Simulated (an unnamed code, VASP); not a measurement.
# K2Se: VASP beside the unnamed code

Aim: how closely do two programs agree when they are given the same cell, functional and k mesh? The cell is taken from a series of VASP runs on this material, whose earlier steps may have relaxed, scaled or displaced it; both programs get it as it stands. Other levels of theory on this material are compared in a session of their own.

Program: the unnamed code. Level of theory: plane waves, with VASP 6.6.1 beside it; single point at LDA. Results are calculated unless marked as measured.

## (1) The starting structure

Symmetry: Fm-3m, No. 225, cubic system. The conventional cell has a = 7.676 Å, b = 7.676 Å, c = 7.676 Å, α = 90.00°, β = 90.00°, γ = 90.00°. K has 4 Se at 3.32 Å nearest. Nearest to Se lie 8 K at 3.32 Å. Farther neighbours and most contacts between anions are not listed.

## (2) the unnamed code: single point, LDA

The unnamed code runs on its default PAW (the set named soft_2) files.

With cell and atoms fixed, the geometry can't cause a difference; cores, projectors, grids and the points listed under the comparison can.

Contents of input.yaml:

```yaml
crystal:
  lattice:
    - [0.0, 3.838, 3.838]
    - [3.838, 0.0, 3.838]
    - [3.838, 3.838, 0.0]
  atoms:
    - { symbol: K, position: [0.25, 0.25, 0.25] }
    - { symbol: K, position: [0.75, 0.75, 0.75] }
    - { symbol: Se, position: [0.0, 0.0, 0.0] }
hamiltonian:
  xc: lda
  pseudopotentials: { kind: paw }
kpoints:
  mp_grid: { grid: [6, 6, 6] }
scf:
  occupations: { method: gaussian, width: 0.02 }
  n_extra_bands: 4
output:
  forces: true
  stress: true
  eigenvalues: true
```

Command:

```console
dft run input.yaml --threads 2 --pin off --max-ram 4608MiB --backend cpu --events-out ev --progress --plain --runs-dir out
```

Numbers of over 12 decimals in the logs are rounded to 6 here.

Log:

```text
scf.n_extra_bands = 4 over 17 filled bands (N_el = 34.0): the run solves 21 bands
Engine: dft, aarch64-unknown-linux-gnu
Pseudopotentials: kind: paw
Pseudopotential: K, paw, valence charge 9, recommended cutoff 420 eV (normal), K.paw
Pseudopotential: Se, paw, valence charge 16, recommended cutoff 420 eV (normal), Se.paw
Functional definition: SPW92
  exchange = slater_x
  correlation = pw_c
Crystal: 3 atoms, lattice volume = 113.069 Å³
Basis set: ecut = 420 eV, 2229 PW (Γ)
Bands: 21, of which v1, the nominal top of the filled ones, is band 17 counted from 1 (16 counted from 0)
Symmetry: 48 space group operations
Space group: Fm-3m (ITA 225), of the structure as read, at distance tolerance 4.8e-5 Å
k-points: 16 of 216
Non-local potential: K, projectors of the file, l = 0: 3, l = 1: 2, l = 2: 2
Non-local potential: Se, projectors of the file, l = 0: 2, l = 1: 2, l = 2: 3, l = 3: 1
PAW form: soft (Blöchl's): semilocal exchange-correlation on the pseudo side does not see the compensation charge
PAW frozen core: K, regenerated for the run's functional, and the local potential with it (the file was generated under x = pbe(κ = 0.804, μ = 0.219515), c = pbe(β = 0.066725))
PAW frozen core: Se, regenerated for the run's functional, and the local potential with it (the file was generated under x = pbe(κ = 0.804, μ = 0.219515), c = pbe(β = 0.066725))
PAW one-centre angular grid: K, 110 points (default); XC on 64 Gauss nodes
PAW one-centre angular grid: Se, 590 points (default); XC on 64 Gauss nodes
Initial density: superposition of atomic densities (neutral atoms: chi_scale 0, normalization atom), corrected by the library's trained network
Initial wavefunctions: pseudopotential atomic-orbital guess
Functional: x = slater, c = lda
SCF iter   1: F=—  HF=-8379.137445 eV  |F-HF|=—  |Δ(HF+E_count)|=         —  Δρ=4.62e-3  dr2=1.35e-2  ethr=1.77e-3  ⟨swp⟩=6.5  Hψ=1705  notcnv=0
preconditioner: auto → none  [insulator: Δε(μ)=1.865 eV  Ē_g=13.605 eV  σ=0.020 eV  W_gap=1.00  n_scr=14 (ndim 8)  ℏωp=15.6 eV  f_vac=0.193  D(μ)=0.00/eV (n_scr^D=0)  ε∞_Penn≈2.3]
SCF iter   2: F=—  HF=-8379.132612 eV  |F-HF|=—  |Δ(HF+E_count)|=   4.83e-3  Δρ=2.28e-3  dr2=2.25e-3  ethr=3.97e-5  ⟨swp⟩=2.4  Hψ=657  notcnv=0
SCF iter   3: F=—  HF=-8379.132072 eV  |F-HF|=—  |Δ(HF+E_count)|=   5.40e-4  Δρ=3.79e-4  dr2=2.59e-4  ethr=6.62e-6  ⟨swp⟩=2.0  Hψ=397  notcnv=0
SCF iter   4: F=—  HF=-8379.131995 eV  |F-HF|=—  |Δ(HF+E_count)|=   7.69e-5  Δρ=1.16e-4  dr2=2.37e-5  ethr=7.60e-7  ⟨swp⟩=2.0  Hψ=608  notcnv=0
SCF iter   5: F=—  HF=-8379.131987 eV  |F-HF|=—  |Δ(HF+E_count)|=   7.84e-6  Δρ=2.27e-5  dr2=4.21e-7  ethr=6.98e-8  ⟨swp⟩=2.0  Hψ=400  notcnv=0
SCF iter   6: F=-8379.131987 eV  HF=-8379.131987 eV  |F-HF|=1.04e-9  |Δ(HF+E_count)|=   7.01e-8  Δρ=1.95e-6  dr2=2.39e-9  ethr=2.94e-10  ⟨swp⟩=5.2  Hψ=1401  notcnv=0
SCF 1 converged in 6 iterations: F = -8379.131987 eV  dr2 = 2.39e-9
  greatest PAW one-centre occupation: 1.000 electrons in one spin orbital (limit 2), on the Se atom at site 2 (counted from 0), in its partial waves of l = 2
SCF converged after 6 iterations
Free energy (F): -8379.131987 eV
Harris-Foulkes:  -8379.131987 eV  (|F-HF|=1.04e-9)
Internal energy: -8379.131987 eV  (E = F + TS)
E sigma→0 (E₀):  -8379.131987 eV
Fermi energy:    3.458911 eV
--- Per-component energies (eV) ---
  E_band       = -655.022391
  E_kinetic    = 626.810892
  E_local      = -4293.300649  (includes V_loc(G=0)·N_el)
  E_nonlocal   = -558.560460
  E_hartree    = 1921.648960
  E_xc         = -369.746280
  E_vxc        = -425.846523  (∫ρ·V_xc dr)
  E_paw        = -3312.285610  (= ΣΔE_a)
  E_vpaw       = 152.576520  (= ΣTr[D̂ρ^β])
  E_aug_tail   = -0.000601  (compensation charges beyond the density's cutoff)
  E_ewald      = -2396.430602
  E_core_change = 2.732362  (= ΣΔE_core)
  E_smearing   = -0.000000  (= −TS)
  E_closure    = 0.000000  (closes the sum)
  Σ components = -8379.131987   (vs F -8379.131987, Δ=0.00e0)
--- Forces (eV/Å), atoms counted from 1 ---
  atom   1  K      0.00000000     0.00000000    -0.00000000
  atom   2  K     -0.00000000    -0.00000000    -0.00000000
  atom   3  Se    -0.00000000     0.00000000     0.00000000
  max |Σ_I F_I| component: 9.25e-18 eV/Å
--- Stress (GPa, compression-positive) ---
       -1.484633      -0.000000      -0.000000
       -0.000000      -1.484633       0.000000
        0.000000       0.000000      -1.484633
  P = ⅓ Tr σ = -1.4846 GPa (-14.846 kbar)
--- Band table (eV; the first three rows and the last of 16) ---
  k-point 0: bands = [... 13 lower, -7.5877, 2.3692, 2.3692, 2.3692, 4.4068, 7.6683, 7.6683, 9.6659]
  k-point 1: bands = [... 13 lower, -7.5415, 2.1375, 2.3959, 2.3959, 4.9906, 7.6822, 7.6822, 9.0450]
  k-point 2: bands = [... 13 lower, -7.4545, 1.8848, 2.4492, 2.4492, 6.0205, 7.7831, 7.7831, 7.9230]
  k-point 15: bands = [... 13 lower, -7.3710, 1.8930, 2.2929, 2.4940, 5.8740, 7.5342, 8.2300, 8.8312]
```

The job ended after 2.1 s (2 threads of Arm Neoverse N1, shared host; peak memory 0.34 GiB; 3.8 s of CPU time).

In the SCF lines HF is the Harris–Foulkes energy and dr2 the Hartree energy of the density residual, in eV; the loop may stop once dr2 is under the threshold and the program's other checks hold. Hψ counts applications of the Hamiltonian.

The run ends at a pressure of -1.48 GPa.

## (3) VASP: single point, LDA

The same cell, functional (in two slightly different forms), mesh and smearing now go to VASP, with its own data sets and cutoff.

Lines of VASP's logs that name or quote its potential files are left out.

Contents of INCAR:

```
SYSTEM = K2Se
PREC = Accurate
ENCUT = 400
EDIFF = 1E-08
NELM = 100
ISMEAR = 0
SIGMA = 0.02
LREAL = .FALSE.
ALGO = Normal
GGA = CA
NBANDS = 18
LORBIT = 11
LWAVE = .FALSE.
LCHARG = .FALSE.
KPAR = 4
```

Contents of POSCAR:

```
K2Se
1.0
    0.0000000000      3.8380000000      3.8380000000
    3.8380000000      0.0000000000      3.8380000000
    3.8380000000      3.8380000000      0.0000000000
K Se
2 1
Direct
    0.2500000000      0.2500000000      0.2500000000
    0.7500000000      0.7500000000      0.7500000000
    0.0000000000      0.0000000000      0.0000000000
```

Contents of KPOINTS:

```
Automatic mesh
0
Gamma
6 6 6
0 0 0
```

Contents of KPOINTS_OPT:

```
points round the band edges
26
Reciprocal
  0.5000000000   0.5000000000   0.0000000000 1
  0.0000000000   0.0000000000   0.0000000000 1
  0.5000000000   0.4951133066  -0.0048866934 1
  0.5000000000   0.5048866934   0.0048866934 1
  0.4951133066   0.5000000000  -0.0048866934 1
  0.5048866934   0.5000000000   0.0048866934 1
  0.4951133066   0.4951133066   0.0000000000 1
  0.5048866934   0.5048866934   0.0000000000 1
  0.5000000000   0.4816748999  -0.0183251001 1
  0.5000000000   0.5183251001   0.0183251001 1
  0.4816748999   0.5000000000  -0.0183251001 1
  0.5183251001   0.5000000000   0.0183251001 1
  0.4816748999   0.4816748999   0.0000000000 1
  0.5183251001   0.5183251001   0.0000000000 1
  0.0000000000  -0.0048866934  -0.0048866934 1
  0.0000000000   0.0048866934   0.0048866934 1
 -0.0048866934   0.0000000000  -0.0048866934 1
  0.0048866934   0.0000000000   0.0048866934 1
 -0.0048866934  -0.0048866934   0.0000000000 1
  0.0048866934   0.0048866934   0.0000000000 1
  0.0000000000  -0.0183251001  -0.0183251001 1
  0.0000000000   0.0183251001   0.0183251001 1
 -0.0183251001   0.0000000000  -0.0183251001 1
  0.0183251001   0.0000000000   0.0183251001 1
 -0.0183251001  -0.0183251001   0.0000000000 1
  0.0183251001   0.0183251001   0.0000000000 1
```

The projector-augmented-wave data sets are K_sv and Se (LDA family, release 64).

Command:

```console
mpirun -np 4 vasp_std
```

Log:

```text
[banner, memory and clock lines left out]
running    4 mpi-ranks, on    1 nodes
 distrk:  each k-point on    1 cores,    4 groups
 distr:  one band on    1 cores,    1 groups

 POSCAR found type information on POSCAR K Se
 POSCAR found :  2 types and       3 ions
 LDA part: xc-table for (Slater(with rela. corr.)+CA(PZ))
 , standard interpolation
 POSCAR, INCAR and KPOINTS ok, starting setup
 FFT: planning ... GRIDC
 FFT: planning ... GRID_SOFT
 FFT: planning ... GRID
 WAVECAR not read
 entering main loop
       N       E                     dE             d eps       ncg     rms          rms(c)
DAV:   1     0.136373501837E+03    0.13637E+03   -0.94309E+03   576   0.934E+02
DAV:   2     0.682042234268E+00   -0.13569E+03   -0.13187E+03   638   0.298E+02
DAV:   3    -0.106677003699E+02   -0.11350E+02   -0.11319E+02  1072   0.628E+01
DAV:   4    -0.109178873632E+02   -0.25019E+00   -0.25008E+00   810   0.889E+00
DAV:   5    -0.109266319668E+02   -0.87446E-02   -0.87441E-02   942   0.117E+00    0.503E+00
DAV:   6    -0.997089627357E+01    0.95574E+00   -0.24343E+00   756   0.609E+00    0.408E+00
DAV:   7    -0.986758256252E+01    0.10331E+00   -0.84792E-01   746   0.291E+00    0.283E+00
DAV:   8    -0.987942626196E+01   -0.11844E-01   -0.27812E-01   632   0.216E+00    0.123E+00
DAV:   9    -0.986035368348E+01    0.19073E-01   -0.78128E-02   668   0.892E-01    0.426E-01
DAV:  10    -0.986123878967E+01   -0.88511E-03   -0.60590E-03   730   0.329E-01    0.108E-01
DAV:  11    -0.986119543749E+01    0.43352E-04   -0.99272E-04   804   0.939E-02    0.112E-01
DAV:  12    -0.986121528077E+01   -0.19843E-04   -0.10803E-04   680   0.447E-02    0.550E-02
DAV:  13    -0.986120666272E+01    0.86181E-05   -0.55872E-05   890   0.260E-02    0.745E-03
DAV:  14    -0.986120720450E+01   -0.54178E-06   -0.20129E-06   738   0.828E-03    0.464E-03
DAV:  15    -0.986120718131E+01    0.23188E-07   -0.20162E-07  1036   0.239E-03    0.250E-03
DAV:  16    -0.986120717892E+01    0.23970E-08   -0.29264E-08   606   0.993E-04
   1 F= -.98612072E+01 E0= -.98612072E+01  d E =-.125871E-12
 Start KPOINTS_OPT (optional k-point list driver)
k-point batch [1-16\26]
       N       E                     dE             ncg
DAV:   1    -0.271634663777E+04   -0.10331E+05      576
DAV:   2    -0.476538339036E+04   -0.20490E+04      600
DAV:   3    -0.495304990636E+04   -0.18767E+03     1054
DAV:   4    -0.495894945503E+04   -0.58995E+01      832
DAV:   5    -0.495912215960E+04   -0.17270E+00     1010
DAV:   6    -0.495912320473E+04   -0.10451E-02      888
DAV:   7    -0.495912322323E+04   -0.18504E-04     1032
DAV:   8    -0.495912322350E+04   -0.26337E-06      876
DAV:   9    -0.495912322351E+04   -0.14872E-07      890
DAV:  10    -0.495912322351E+04   -0.13924E-08      748
k-point batch [17-26\26]
       N       E                     dE             ncg
DAV:   1     0.563518699682E+03   -0.20560E+04      360
DAV:   2    -0.711331097757E+03   -0.12748E+04      380
DAV:   3    -0.824376814143E+03   -0.11305E+03      662
DAV:   4    -0.827060526821E+03   -0.26837E+01      414
DAV:   5    -0.827220932984E+03   -0.16041E+00      632
DAV:   6    -0.827221944487E+03   -0.10115E-02      500
DAV:   7    -0.827221963604E+03   -0.19117E-04      702
DAV:   8    -0.827221963772E+03   -0.16849E-06      512
DAV:   9    -0.827221963785E+03   -0.12691E-07      496
DAV:  10    -0.827221963785E+03    0.56730E-10      450
```

Parts of OUTCAR (step 3):

```text
ion  position               nearest neighbor table
   1  0.250  0.250  0.250-
   2  0.750  0.750  0.750-
   3  0.000  0.000  0.000-

  LATTYP: Found a face centered cubic cell.
 ALAT       =     7.6760000000

 Subroutine GETGRP returns: Found 48 space group operations
 (whereof 48 operations were pure point group operations)

The static configuration has the point symmetry O_h .

 Found     16 irreducible k-points:

   k-points           NKPTS =     16   k-points in BZ     NKDIM =     16   number of bands    NBANDS=     18

   dimension x,y,z NGX =    36 NGY =   36 NGZ =   36
   dimension x,y,z NGXF=    72 NGYF=   72 NGZF=   72

   ENCUT  =  400.0 eV  29.40 Ry    5.42 a.u.   8.85  8.85  8.85*2*pi/ulx,y,z

   NELECT =      24.0000    total number of electrons

 k-points in reciprocal lattice and weights: Automatic mesh
   0.00000000  0.00000000  0.00000000       0.005
   0.16666667  0.00000000  0.00000000       0.037
   0.33333333  0.00000000  0.00000000       0.037
   0.50000000  0.00000000  0.00000000       0.019
   0.16666667  0.16666667  0.00000000       0.028
   0.33333333  0.16666667  0.00000000       0.111
   0.50000000  0.16666667  0.00000000       0.111
  -0.33333333  0.16666667  0.00000000       0.111
  -0.16666667  0.16666667  0.00000000       0.056
[...]
-0.33333333  0.33333333  0.16666667       0.111
  -0.33333333  0.50000000  0.16666667       0.056

 average (electrostatic) potential at core
       1 -36.7426       2 -36.7426       3 -62.5831

 E-fermi :  -0.7759

 k-point     1 :       0.0000    0.0000    0.0000
  band No.  band energies     occupation
    ...
      8     -13.4365      2.00000
      9     -10.9300      2.00000
     10      -1.0103      2.00000
     11      -1.0103      2.00000
     12      -1.0103      2.00000
     13       1.0354      0.00000
     14       4.2792      0.00000
     15       4.2792      0.00000
     16       6.2927      0.00000
     17       6.2927      0.00000
    ...

 k-point     2 :       0.1667    0.0000    0.0000
  band No.  band energies     occupation
    ...
      8     -13.4507      2.00000
      9     -10.8834      2.00000
     10      -1.2421      2.00000
     11      -0.9836      2.00000
     12      -0.9836      2.00000
     13       1.6191      0.00000
     14       4.2944      0.00000
     15       4.2944      0.00000
     16       5.6686      0.00000
     17       6.2274      0.00000
    ...

 k-point     3 :       0.3333    0.0000    0.0000
  band No.  band energies     occupation
    ...
      8     -13.4882      2.00000
      9     -10.7958      2.00000
     10      -1.4956      2.00000
     11      -0.9303      2.00000
     12      -0.9303      2.00000
     13       2.6483      0.00000
     14       4.3983      0.00000
     15       4.3983      0.00000
     16       4.5469      0.00000
     17       6.0415      0.00000
    ...

  Total       -1.0128372     -1.0128372     -1.0128372      0.0000000      0.0000000     -0.0000000
  in kB      -14.3517654    -14.3517654    -14.3517654      0.0000000      0.0000000     -0.0000000
  external PRESSURE =     -14.3517654 kB  Pullay stress =       0.0000000 kB

  energy-cutoff  :      400.00
  volume of cell :      113.07
      direct lattice vectors                 reciprocal lattice vectors
     0.000000000  3.838000000  3.838000000    -0.130276186  0.130276186  0.130276186
     3.838000000  0.000000000  3.838000000     0.130276186 -0.130276186  0.130276186
     3.838000000  3.838000000  0.000000000     0.130276186  0.130276186 -0.130276186

 POSITION                                       TOTAL-FORCE (eV/Angst)
 -----------------------------------------------------------------------------------
      1.91900      1.91900      1.91900        -0.000000     -0.000000     -0.000000
      5.75700      5.75700      5.75700         0.000000      0.000000      0.000000
      0.00000      0.00000      0.00000        -0.000000     -0.000000     -0.000000
 -----------------------------------------------------------------------------------
    total drift:                                0.000000      0.000000      0.000000

  FREE ENERGIE OF THE ION-ELECTRON SYSTEM (eV)
  ---------------------------------------------------
  free  energy   TOTEN  =        -9.8612071789 eV

  energy  without entropy=       -9.8612071789  energy(sigma->0) =       -9.86120718

 total charge
# of ion       s       p       d       tot
------------------------------------------
    1        1.965   5.555   0.033   7.553
    2        1.965   5.555   0.033   7.553
    3        1.438   2.396   0.001   3.835
--------------------------------------------------
tot          5.368  13.506   0.066  18.941

[... 3 further parts left out ...]
```

The run ends at a pressure of -1.44 GPa.

## (4) Differences

Known differences besides the potentials themselves: the two LDA forms differ slightly; the data sets hold 34 valence electrons in the unnamed code (default PAW (the set named soft_2) files) and 24 in VASP; the cutoff is 420 eV in the unnamed code and 400 eV in VASP; VASP's log shows a relativistic correction to its local exchange, the unnamed code's none. Total energies have different zeros and are not compared.

Both answers:

```csv
quantity,unnamed code,VASP,difference
pressure (GPa),-1.48,-1.44,-0.05
gap on the k mesh (eV),1.896,1.904,-0.008
```

A gap on the mesh is an upper bound, since the band edges may lie between its points.

## (5) Outcome

* difference in gap on the k mesh (single point, LDA): -0.0083 eV

What this shows: The difference in gap on the k mesh is -0.0083 eV (single point, LDA), within the 0.08 eV picked in this series as the mark of a large difference. 5 further runs of this series are not shown here. Such differences can come from data sets, numerical settings and the points named under the comparisons, not from the functional's error against experiment.

[Lines on the potential files, build, host, timing and source positions are cut from VASP's logs without a mark.]

[Logs are printed without paths, hosts, clocks, repeated set-up lines and the standing remarks that a program may print on its own settings, such as how far it seeks lower states.]

[Hosts, paths, dates, database ids (printed as entryN), source tags and the programs' standing remarks are cut or masked in the printed files.]
